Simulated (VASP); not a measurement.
# Cs2KBiBr6 (Fm-3m) in VASP: single point with PBEsol

Aim: the single point of Cs2KBiBr6 with PBEsol.

Program: VASP 6.6.1. These are calculated values, not measurements. Logs are shortened: lines on timing, memory, paths and dates and some standing lists are left out, and cuts for length are marked.

### Step 1. The cell of the first run

It takes space group Fm-3m (No. 225, cubic). The conventional cell has a = 11.797 Å, b = 11.797 Å, c = 11.797 Å, α = 90.00°, β = 90.00°, γ = 90.00°. K (site symmetry m-3m) has 6 Br at 3.07 Å within 4.0 Å. Cs (site symmetry -43m) has 12 Br at 4.17 Å and 4 Bi at 5.11 Å and 4 K at 5.11 Å within 5.5 Å. Bi (site symmetry m-3m) has 6 Br at 2.83 Å within 3.7 Å. Br (site symmetry 4mm) has 1 Bi at 2.83 Å and 1 K at 3.07 Å within 3.7 Å.

### Step 2. Single point, PBEsol

File INCAR:

```
SYSTEM = Cs2KBiBr6
PREC     = Accurate       ! precision mode
ENCUT    = 520            ! plane-wave cutoff, eV
EDIFF    = 1E-7           ! SCF threshold, eV
ISMEAR   = 0              ! smearing method
SIGMA    = 0.02           ! smearing width, eV
LREAL    = .FALSE.        ! projectors in reciprocal space
LASPH    = .TRUE.         ! aspherical terms in the spheres
NELM     = 80             ! most SCF steps
ALGO     = Normal         ! electronic algorithm
ISIF     = 2              ! what is computed and relaxed
LWAVE    = .FALSE.        ! write WAVECAR
LCHARG   = .FALSE.        ! write CHGCAR
GGA      = PS             ! functional
NBANDS   = 53             ! bands
```

File KPOINTS:

```
regular mesh
0
G
  4 4 4
  0 0 0
```

File POSCAR:

```
Cs2KBiBr6
1.0
    0.0000000000      5.8983767296      5.8983767296
    5.8983767296      0.0000000000      5.8983767296
    5.8983767296      5.8983767296      0.0000000000
K Cs Bi Br
1 2 1 6
Direct
    0.5000000000      0.5000000000      0.5000000000
    0.7500000000      0.7500000000      0.7500000000
    0.2500000000      0.2500000000      0.2500000000
    0.0000000000      0.0000000000      0.0000000000
    0.7603338519      0.2396661481      0.2396661481
    0.2396661481      0.2396661481      0.7603338519
    0.2396661481      0.7603338519      0.7603338519
    0.2396661481      0.7603338519      0.2396661481
    0.7603338519      0.2396661481      0.7603338519
    0.7603338519      0.7603338519      0.2396661481
```

Potentials or basis: VASP PAW PBE potentials, release 64 (K_sv, Cs_sv, Bi_d, Br).

Command:

```
$ cat potpaw_PBE.64/K_sv/POTCAR potpaw_PBE.64/Cs_sv/POTCAR potpaw_PBE.64/Bi_d/POTCAR potpaw_PBE.64/Br/POTCAR > POTCAR
$ mpirun -np 1 vasp_std > vasp.out
```

OUTCAR:

```text
SYSTEM = Cs2KBiBr6
   PREC = Accurate
   ENCUT = 520
   EDIFF = 1E-7
   ISMEAR = 0
   LREAL = .FALSE.
   LASPH = .TRUE.
   NELM = 80
   ISIF = 2
   GGA = PS

 ion  position               nearest neighbor table
   1  0.500  0.500  0.500-   5 3.07   6 3.07   7 3.07   8 3.07   9 3.07  10 3.07
   2  0.750  0.750  0.750-
   3  0.250  0.250  0.250-
   4  0.000  0.000  0.000-   5 2.83   6 2.83   7 2.83   8 2.83   9 2.83  10 2.83
   5  0.760  0.240  0.240-   4 2.83   1 3.07
   6  0.240  0.240  0.760-   4 2.83   1 3.07
   7  0.240  0.760  0.760-   4 2.83   1 3.07
   8  0.240  0.760  0.240-   4 2.83   1 3.07
   9  0.760  0.240  0.760-   4 2.83   1 3.07
  10  0.760  0.760  0.240-   4 2.83   1 3.07

  LATTYP: Found a face centered cubic cell.
 ALAT       =    11.7967534592

  Lattice vectors:

 A1 = (   0.0000000000,   5.8983767296,   5.8983767296)
 A2 = (   5.8983767296,   0.0000000000,   5.8983767296)
 A3 = (   5.8983767296,   5.8983767296,   0.0000000000)

Analysis of symmetry for initial positions (statically):
=====================================================================
 Subroutine PRICEL returns:
 Original cell was already a primitive cell.

 Routine SETGRP: Setting up the symmetry group for a
 face centered cubic supercell.

 Subroutine GETGRP returns: Found 48 space group operations
 (whereof 48 operations were pure point group operations)
 out of a pool of 48 trial point group operations.

The static configuration has the point symmetry O_h .

Analysis of symmetry for dynamics (positions and initial velocities):
=====================================================================
 Subroutine PRICEL returns:
 Original cell was already a primitive cell.

 Routine SETGRP: Setting up the symmetry group for a
 face centered cubic supercell.

 Subroutine GETGRP returns: Found 48 space group operations
 (whereof 48 operations were pure point group operations)
 out of a pool of 48 trial point group operations.

The dynamic configuration has the point symmetry O_h .

 Subroutine INISYM returns: Found 48 space group operations
 (whereof 48 operations are pure point group operations),
 and found     1 'primitive' translations

----------------------------------------------------------------------------------------

                                     Primitive cell

  volume of cell :     410.4191

  direct lattice vectors                    reciprocal lattice vectors
     0.000000000  5.898376730  5.898376730    -0.084769085  0.084769085  0.084769085
     5.898376730  0.000000000  5.898376730     0.084769085 -0.084769085  0.084769085
     5.898376730  5.898376730  0.000000000     0.084769085  0.084769085 -0.084769085

  length of vectors
     8.341564367  8.341564367  8.341564367     0.146824363  0.146824363  0.146824363

  position of ions in fractional coordinates (direct lattice)
     0.500000000  0.500000000  0.500000000
     0.750000000  0.750000000  0.750000000
     0.250000000  0.250000000  0.250000000
     0.000000000  0.000000000  0.000000000
     0.760333852  0.239666148  0.239666148
     0.239666148  0.239666148  0.760333852
     0.239666148  0.760333852  0.760333852
     0.239666148  0.760333852  0.239666148
     0.760333852  0.239666148  0.760333852
     0.760333852  0.760333852  0.239666148

  ion indices of the primitive-cell ions
   primitive index   ion index
                 1           1
                 2           2
                 3           3
                 4           4
                 5           5
                 6           6
                 7           7
                 8           8
                 9           9
                10          10

----------------------------------------------------------------------------------------

 KPOINTS: regular mesh

Automatic generation of k-mesh.
 Grid dimensions read from file:
 generate k-points for:    4    4    4

 Generating k-lattice:

  Cartesian coordinates                     Fractional coordinates (reciprocal lattice)
    -0.021192271  0.021192271  0.021192271     0.250000000  0.000000000  0.000000000
     0.021192271 -0.021192271  0.021192271     0.000000000  0.250000000  0.000000000
     0.021192271  0.021192271 -0.021192271     0.000000000  0.000000000  0.250000000

  Length of vectors
     0.036706091  0.036706091  0.036706091

  Shift w.r.t. Gamma in fractional coordinates (k-lattice)
     0.000000000  0.000000000  0.000000000

 Subroutine IBZKPT returns following result:
 ===========================================

 Found      8 irreducible k-points:

 Following reciprocal coordinates:
            Coordinates               Weight
  0.000000  0.000000  0.000000      1.000000
  0.250000  0.000000  0.000000      8.000000
  0.500000  0.000000  0.000000      4.000000
  0.250000  0.250000  0.000000      6.000000
  0.500000  0.250000  0.000000     24.000000
 -0.250000  0.250000  0.000000     12.000000
  0.500000  0.500000  0.000000      3.000000
 -0.250000  0.500000  0.250000      6.000000
   k-points           NKPTS =      8   k-points in BZ     NKDIM =      8   number of bands    NBANDS=     53
   number of dos      NEDOS =    301   number of ions     NIONS =     10
   total plane-waves  NPLWV = 262144
   dimension x,y,z NGX =    64 NGY =   64 NGZ =   64
   dimension x,y,z NGXF=   128 NGYF=  128 NGZF=  128
   ions per type =               1   2   1   6
   NGX,Y,Z   is equivalent  to a cutoff of  12.76, 12.76, 12.76 a.u.
   NGXF,Y,Z  is equivalent  to a cutoff of  25.51, 25.51, 25.51 a.u.
 SYSTEM =  Cs2KBiBr6
   PREC   = accura    normal or accurate (medium, high low for compatibility)
   ISTART =      0    job   : 0-new  1-cont  2-samecut
   ICHARG =      2    charge: 1-file 2-atom 10-const
   ISPIN  =      1    spin polarized calculation?
   LNONCOLLINEAR =      F non collinear calculations
   LSORBIT =      F    spin-orbit coupling
   LASPH  =      T    aspherical Exc in radial PAW
   ENCUT  =  520.0 eV  38.22 Ry    6.18 a.u.  15.51 15.51 15.51*2*pi/ulx,y,z
   NELM   =     80;   NELMIN=  2; NELMDL= -5     # of ELM steps
   EDIFF  = 0.1E-06   stopping-criterion for ELM
   LREAL  =      F    real-space projection
   EDIFFG = 0.1E-05   stopping-criterion for IOM
   NSW    =      0    number of steps for IOM
   IBRION =     -1    ionic relax: 0-MD 1-quasi-New 2-CG
   NFREE  =      0    steps in history (QN), initial steepest desc. (CG)
   ISIF   =      2    stress and relaxation
   ISYM   =      2    0-nonsym 1-usesym 2-fastsym
   POTIM  = 0.5000    time-step for ionic-motion
   TEBEG  =    0.0;   TEEND  =   0.0 temperature during run
   PSTRESS=    0.0 pullay stress
   NELECT =      84.0000    total number of electrons
   NUPDOWN=      -1.0000    fix difference up-down
   EMIN   =  10.00;   EMAX   =-10.00  energy-range for DOS
   EFERMI =   0.00;   METHOD = LEGACY
   ISMEAR =     0;   SIGMA  =   0.02  broadening in eV -4-tet -1-fermi 0-gaus
   EFERMI_NEDOS =   21; number of points for ismear=-14 and -15
   IALGO  =     38    algorithm
   IMIX   =      4    mixing-type and parameters
     AMIX     =   0.40;   BMIX     =  1.00
     AMIX_MAG =   1.60;   BMIX_MAG =  1.00
  volume/ion in A,a.u.               =      41.04       276.96
  Fermi-wavevector in a.u.,A,eV,Ry     =   0.964774  1.823158 12.664141  0.930788
  Thomas-Fermi vector in A             =   2.094434
   LORBIT       =      0    0 simple, 1 ext, 2 COOP (PROOUT), +10 PAW based schemes
   GGA     = PS    functional components
   LHFCALC =     F    Hartree Fock is set to
   AEXX    =    0.0000 exact exchange contribution
   IVDW    =     0    specifies the selected vdW correction
   LEPSILON=     F    determine dielectric tensor
   LRPA    =     F    only Hartree local field effects (RPA)
 non-spin polarized calculation
 Gauss-broadening in eV      SIGMA  =   0.02
  energy-cutoff  :      520.00
  volume of cell :      410.42
 maximum number of plane-waves:     11082
 NGX is ok and might be reduce to    64
   NGX = 31   NGY = 31   NGZ = 31

 number of electron      84.0000002 magnetization

 Free energy of the ion-electron system (eV)
  ---------------------------------------------------
  ext. energy  EPLUGINS =         0.00000000
  ---------------------------------------------------
  free energy    TOTEN  =       -32.14627767 eV

  energy without entropy =      -32.14627767  energy(sigma->0) =      -32.14627767

 E-fermi :  -0.5266     XC(G=0):  -7.6012

 val. band max:       -0.6616211202   @ k =   0.5000   0.0000   0.0000
 cond. band min:       2.7218772747   @ k =   0.5000   0.0000   0.0000
 fundamental gap:      3.3834983949
 Fermi energy:        -0.5265864089

 k-point     1 :       0.0000    0.0000    0.0000
  band No.  band energies     occupation
      1     -28.5833      2.00000
      2     -22.6374      2.00000
      3     -22.6374      2.00000
      4     -22.6010      2.00000
      5     -22.6010      2.00000
      6     -22.6010      2.00000
[... 45 lines left out ...]
     52       5.2920      0.00000
     53       5.7255      0.00000

 k-point     2 :       0.2500    0.0000    0.0000
  band No.  band energies     occupation
      1     -28.5833      2.00000
      2     -22.6374      2.00000
      3     -22.6374      2.00000
      4     -22.6010      2.00000
      5     -22.6010      2.00000
      6     -22.6010      2.00000
[... 45 lines left out ...]
     52       5.6954      0.00000
     53       5.8124      0.00000
[... 278 lines left out ...]
     52       6.2596      0.00000
     53       6.5792      0.00000

 k-point     8 :      -0.2500    0.5000    0.2500
  band No.  band energies     occupation
      1     -28.5833      2.00000
      2     -22.6374      2.00000
      3     -22.6374      2.00000
      4     -22.6010      2.00000
      5     -22.6010      2.00000
      6     -22.6010      2.00000
[... 45 lines left out ...]
     52       6.1960      0.00000
     53       6.4912      0.00000

------------------------ aborting loop because EDIFF is reached ----------------------------------------

  FORCE on cell =-STRESS in cart. coord.  units (eV):
  Direction    XX          YY          ZZ          XY          YZ          ZX
  --------------------------------------------------------------------------------------
  -------------------------------------------------------------------------------------
  Total        0.0237592      0.0237592      0.0237592      0.0000000      0.0000000     -0.0000000
  in kB        0.0927503      0.0927503      0.0927503      0.0000000      0.0000000     -0.0000000
  external PRESSURE =       0.0927503 kB  Pullay stress =       0.0000000 kB

 VOLUME and BASIS-vectors are now :
 -----------------------------------------------------------------------------
  energy-cutoff  :      520.00
  volume of cell :      410.42
      direct lattice vectors                 reciprocal lattice vectors
     0.000000000  5.898376730  5.898376730    -0.084769085  0.084769085  0.084769085
     5.898376730  0.000000000  5.898376730     0.084769085 -0.084769085  0.084769085
     5.898376730  5.898376730  0.000000000     0.084769085  0.084769085 -0.084769085

 POSITION                                       TOTAL-FORCE (eV/Angst)
 -----------------------------------------------------------------------------------
      5.89838      5.89838      5.89838        -0.000000     -0.000000     -0.000000
      8.84757      8.84757      8.84757        -0.000000     -0.000000     -0.000000
      2.94919      2.94919      2.94919        -0.000000     -0.000000     -0.000000
      0.00000      0.00000      0.00000        -0.000000     -0.000000     -0.000000
      2.82728      5.89838      5.89838         0.001867     -0.000000     -0.000000
      5.89838      5.89838      2.82728        -0.000000     -0.000000      0.001867
      8.96947      5.89838      5.89838        -0.001867     -0.000000     -0.000000
      5.89838      2.82728      5.89838        -0.000000      0.001867     -0.000000
      5.89838      8.96947      5.89838        -0.000000     -0.001867     -0.000000
      5.89838      5.89838      8.96947        -0.000000     -0.000000     -0.001867
 -----------------------------------------------------------------------------------
    total drift:                                0.000000      0.000000      0.000000

  FREE ENERGIE OF THE ION-ELECTRON SYSTEM (eV)
  ---------------------------------------------------
  free  energy   TOTEN  =       -32.1462776708 eV

  energy  without entropy=      -32.1462776708  energy(sigma->0) =      -32.14627767
```

Wall time 7.8 min (1 thread of Intel Xeon 8259CL, shared host); peak memory 0.7 GiB.

What came out:

* Free energy: -32.1463 eV
* Pressure: 0.0 GPa
* Band gap on the k mesh: 3.38 eV, direct

Levels at points of the mesh, in eV from the valence-band top:
```tsv
k point	band 40	band 41	band 42	band 43	band 44	band 45
(0.00, 0.00, 0.00)	-0.25	-0.25	-0.25	3.80	3.80	3.80
(0.50, 0.00, 0.00)	-0.46	-0.43	0.00	3.38	4.09	4.09
(0.50, 0.50, 0.00)	-0.73	-0.26	-0.13	4.14	4.14	4.36
```

Caveat: the PAW data sets were made with another functional, which shifts forces and pressure a little; spin-orbit coupling is left out, which moves the levels of the heavy elements. A k mesh can miss the band edges.
